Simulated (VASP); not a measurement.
# Ce2MnN3 (Immm) in VASP: single point with PBEsol

Aim: the single point of Ce2MnN3 with PBEsol.

Program: VASP 6.6.1. These are calculated values, not measurements. Logs are shortened: lines on timing, memory, paths and dates and some standing lists are left out, and cuts for length are marked.

## (1) The cell of the first run

It takes space group Immm (No. 71, orthorhombic). Conventional cell: a = 3.442 Å, b = 3.748 Å, c = 12.452 Å, α = 90.00°, β = 90.00°, γ = 90.00°. Within 3.2 Å of Ce (site symmetry mm2) lie 7 N at 2.36 to 2.55 Å and 4 Mn at 3.13 Å. Within 2.5 Å of Mn (site symmetry mmm) lie 4 N at 1.87 to 2.04 Å. N (site symmetry mmm) has 2 Mn at 1.87 Å and 4 Ce at 2.51 Å within 2.6 Å. Within 2.8 Å of N (site symmetry mm2) lie 1 Mn at 2.04 Å and 5 Ce at 2.36 to 2.55 Å and 2 N at 2.77 Å.

## (2) Single point, PBEsol

INCAR reads:

```
SYSTEM = Ce2MnN3
  PREC = Accurate
  ENCUT = 600
  EDIFF = 1E-6
  ISMEAR = 1
  SIGMA = 0.2736
  LREAL = .False.
  LASPH = .True.
  NELM = 200
  ALGO = Normal
  ISIF = 2
  LWAVE = .False.
  LCHARG = .True.
  GGA = PS
  LELF = .True.
  LVHAR = .True.
  NBANDS = 35
  ISYM = 0
  GGA_COMPAT = .False.
  LMAXMIX = 6
```

KPOINTS reads:

```
Automatic mesh
0
Gamma
  5 5 3
  0 0 0.5
```

POSCAR reads:

```
Ce2MnN3
1.0
    0.0000000000      3.4422950000      0.0000000000
    3.7475400000      0.0000000000      0.0000000000
    1.8737700000      1.7211480000     -6.2260620000
Ce Mn N
2 1 3
Direct
    0.3533200000      0.3533200000      0.2933600000
    0.6466800000      0.6466800000      0.7066400000
    0.0000000000      0.0000000000      0.0000000000
    0.0000000000      0.5000000000      0.0000000000
    0.1638000000      0.1638000000      0.6724000000
    0.8362000000      0.8362000000      0.3276000000
```

Potentials or basis: VASP PAW PBE potentials, release 64 (Ce, Mn_pv, N).

On the command line:

```bash
> cat potpaw_PBE.64/Ce/POTCAR potpaw_PBE.64/Mn_pv/POTCAR potpaw_PBE.64/N/POTCAR > POTCAR
> mpirun -np 1 vasp_std > vasp.out
```

OUTCAR:

```text
SYSTEM = Ce2MnN3
   PREC = Accurate
   ENCUT = 600
   EDIFF = 1E-6
   ISMEAR = 1
   LREAL = .False.
   LASPH = .True.
   NELM = 200
   ISIF = 2
   GGA = PS
   ISYM = 0

 ion  position               nearest neighbor table
   1  0.353  0.353  0.293-   5 2.36   3 3.13   3 3.13   3 3.13   3 3.13
   2  0.647  0.647  0.707-   6 2.36   3 3.13   3 3.13   3 3.13   3 3.13
   3  0.000  0.000  0.000-   4 1.87   4 1.87   6 2.04   5 2.04   2 3.13   1 3.13   2 3.13   1 3.13
                             1 3.13   2 3.13   1 3.13   2 3.13
   4  0.000  0.500  0.000-   3 1.87   3 1.87
   5  0.164  0.164  0.672-   3 2.04   1 2.36
   6  0.836  0.836  0.328-   3 2.04   2 2.36

IMPORTANT INFORMATION: All symmetrisations will be switched off!
NOSYMM: (Re-)initialisation of all symmetry stuff for point group C_1.

----------------------------------------------------------------------------------------

                                     Primitive cell

  volume of cell :      80.3171

  direct lattice vectors                    reciprocal lattice vectors
     0.000000000  3.442295000  0.000000000     0.000000000  0.290503864  0.080307608
     3.747540000  0.000000000  0.000000000     0.266841715  0.000000000  0.080307584
     1.873770000  1.721148000 -6.226062000     0.000000000  0.000000000 -0.160615169

  length of vectors
     3.442295000  3.747540000  6.725861467     0.301399746  0.278664330  0.160615169

  position of ions in fractional coordinates (direct lattice)
     0.353320000  0.353320000  0.293360000
     0.646680000  0.646680000  0.706640000
     0.000000000  0.000000000  0.000000000
     0.000000000  0.500000000  0.000000000
     0.163800000  0.163800000  0.672400000
     0.836200000  0.836200000  0.327600000

  ion indices of the primitive-cell ions
   primitive index   ion index
                 1           1
                 2           2
                 3           3
                 4           4
                 5           5
                 6           6

----------------------------------------------------------------------------------------

 KPOINTS: Automatic mesh

Automatic generation of k-mesh.
 Grid dimensions read from file:
 generate k-points for:    5    5    3

 Generating k-lattice:

  Cartesian coordinates                     Fractional coordinates (reciprocal lattice)
     0.000000000  0.058100773  0.016061522     0.200000000  0.000000000  0.000000000
[... 77 lines left out ...]
   LSORBIT =      F    spin-orbit coupling
   LASPH  =      T    aspherical Exc in radial PAW
   ENCUT  =  600.0 eV  44.10 Ry    6.64 a.u.   6.88  7.48 13.43*2*pi/ulx,y,z
   NELM   =    200;   NELMIN=  2; NELMDL= -5     # of ELM steps
   EDIFF  = 0.1E-05   stopping-criterion for ELM
   LREAL  =      F    real-space projection
   EDIFFG = 0.1E-04   stopping-criterion for IOM
   NSW    =      0    number of steps for IOM
   IBRION =     -1    ionic relax: 0-MD 1-quasi-New 2-CG
   NFREE  =      0    steps in history (QN), initial steepest desc. (CG)
   ISIF   =      2    stress and relaxation
   ISYM   =      0    0-nonsym 1-usesym 2-fastsym
   POTIM  = 0.5000    time-step for ionic-motion
   TEBEG  =    0.0;   TEEND  =   0.0 temperature during run
   PSTRESS=    0.0 pullay stress
   NELECT =      52.0000    total number of electrons
   NUPDOWN=      -1.0000    fix difference up-down
   EMIN   =  10.00;   EMAX   =-10.00  energy-range for DOS
   EFERMI =   0.00;   METHOD = LEGACY
   ISMEAR =     1;   SIGMA  =   0.27  broadening in eV -4-tet -1-fermi 0-gaus
   EFERMI_NEDOS =   21; number of points for ismear=-14 and -15
   IALGO  =     38    algorithm
   IMIX   =      4    mixing-type and parameters
     AMIX     =   0.40;   BMIX     =  1.00
     AMIX_MAG =   1.60;   BMIX_MAG =  1.00
  volume/ion in A,a.u.               =      13.39        90.33
  Fermi-wavevector in a.u.,A,eV,Ry     =   1.416250  2.676325 27.290088  2.005765
  Thomas-Fermi vector in A             =   2.537604
   LORBIT       =      0    0 simple, 1 ext, 2 COOP (PROOUT), +10 PAW based schemes
   GGA     = PS    functional components
   LHFCALC =     F    Hartree Fock is set to
   AEXX    =    0.0000 exact exchange contribution
   IVDW    =     0    specifies the selected vdW correction
   LEPSILON=     F    determine dielectric tensor
   LRPA    =     F    only Hartree local field effects (RPA)
 non-spin polarized calculation
 Methfessel and Paxton  Order N= 1 SIGMA  =   0.27
  energy-cutoff  :      600.00
  volume of cell :       80.32
 maximum number of plane-waves:      2699
   NGX = 13   NGY = 15   NGZ = 27

 number of electron      51.9999999 magnetization

 Free energy of the ion-electron system (eV)
  ---------------------------------------------------
  ext. energy  EPLUGINS =         0.00000000
  ---------------------------------------------------
  free energy    TOTEN  =       -56.64981392 eV

  energy without entropy =      -56.71513047  energy(sigma->0) =      -56.67158610

 E-fermi :   8.7202     XC(G=0): -12.3274

 val. band max:        8.7190168420   @ k =  -0.4000  -0.2000   0.1667
 cond. band min:       8.7416496938   @ k =   0.0000   0.2000   0.5000
 fundamental gap:      0.0226328518
 Fermi energy:         8.7201575503

 k-point     1 :       0.0000    0.0000    0.1667
  band No.  band energies     occupation
      1     -39.6594      2.00000
      2     -39.3542      2.00000
      3     -38.8683      2.00000
      4     -25.4835      2.00000
      5     -25.2737      2.00000
      6      -9.6939      2.00000
[... 901 lines left out ...]
     34       9.4770     -0.00065
     35       9.4973     -0.00044

 [... further k-points ...]
[... 5 lines left out ...]
  --------------------------------------------------------------------------------------
  -------------------------------------------------------------------------------------
  Total       -7.6068939     -2.4893909     -3.7574156      0.0060831      0.0033809     -0.0012197
  in kB     -151.7435149    -49.6587609    -74.9535171      0.1213462      0.0674437     -0.0243308
  external PRESSURE =     -92.1185976 kB  Pullay stress =       0.0000000 kB

 VOLUME and BASIS-vectors are now :
 -----------------------------------------------------------------------------
  energy-cutoff  :      600.00
  volume of cell :       80.32
      direct lattice vectors                 reciprocal lattice vectors
     0.000000000  3.442295000  0.000000000     0.000000000  0.290503864  0.080307608
     3.747540000  0.000000000  0.000000000     0.266841715  0.000000000  0.080307584
     1.873770000  1.721148000 -6.226062000     0.000000000  0.000000000 -0.160615169

 POSITION                                       TOTAL-FORCE (eV/Angst)
 -----------------------------------------------------------------------------------
      1.87377      1.72115     -1.82648        -0.000236      0.000568      0.216196
      3.74754      3.44230     -4.39958         0.000251     -0.000558     -0.216302
      0.00000      0.00000      0.00000        -0.000001     -0.000007      0.000186
      1.87377      0.00000      0.00000        -0.000001     -0.000001     -0.000003
      1.87377      1.72115     -4.18640        -0.000877      0.000600     -0.088571
      3.74754      3.44230     -2.03966         0.000865     -0.000602      0.088492
 -----------------------------------------------------------------------------------
    total drift:                                0.000020      0.000013      0.000060

  FREE ENERGIE OF THE ION-ELECTRON SYSTEM (eV)
  ---------------------------------------------------
  free  energy   TOTEN  =       -56.6498139206 eV

  energy  without entropy=      -56.7151304680  energy(sigma->0) =      -56.67158610
```

stdout:

```text
POSCAR found type information on POSCAR CeMnN
 POSCAR found :  3 types and       6 ions
 scaLAPACK will be used
 -----------------------------------------------------------------------------
|                                                                             |
|                                                                             |
|     You enforced a specific xc type in the INCAR file but a different       |
[... 22 lines left out ...]
 -----------------------------------------------------------------------------

 POSCAR, INCAR and KPOINTS ok, starting setup
 FFT: planning ... GRIDC
 FFT: planning ... GRID_SOFT
 FFT: planning ... GRID
 WAVECAR not read
 entering main loop
```

Wall time 6.7 min (1 thread of Intel Xeon 8481C, shared host); peak memory 0.3 GiB.

What came out:

```yaml
Free_energy: -56.6498 eV
Pressure: -9.2 GPa
Largest_force: 0.216 eV/Å
Band_gap_on_the_k_mesh: zero (bands 26 and 27 overlap by 0.74 eV)
```

Forces on the atoms (eV/Å):
```
Ce   0.000  0.001  0.216
Ce   0.000 -0.001 -0.216
Mn   0.000  0.000  0.000
N    0.000  0.000  0.000
N   -0.001  0.001 -0.089
N    0.001 -0.001  0.088
```

Stress tensor (GPa, compression positive):
```
-15.17   0.01   0.00
  0.01  -4.97   0.01
  0.00   0.01  -7.50
```

Levels at points of the mesh, in eV from the Fermi level:
```tsv
k point	band 25	band 26	band 27	band 28	band 29	band 30
(0.00, 0.00, 0.50)	-0.89	-0.43	-0.32	0.09	0.63	0.63
```

Caveat: the k points lie up to 0.38 Å⁻¹ apart, too coarse for converged energies and pressures of a metal; the PAW data sets were made with another functional, which shifts forces and pressure a little; spin-orbit coupling is left out, which moves the levels of the heavy elements; the run has no spin polarisation; semilocal functionals describe open f shells poorly, which spoils levels, moments and volumes.

The gap in the log of VASP goes by the Fermi energy; the results here count the filled bands.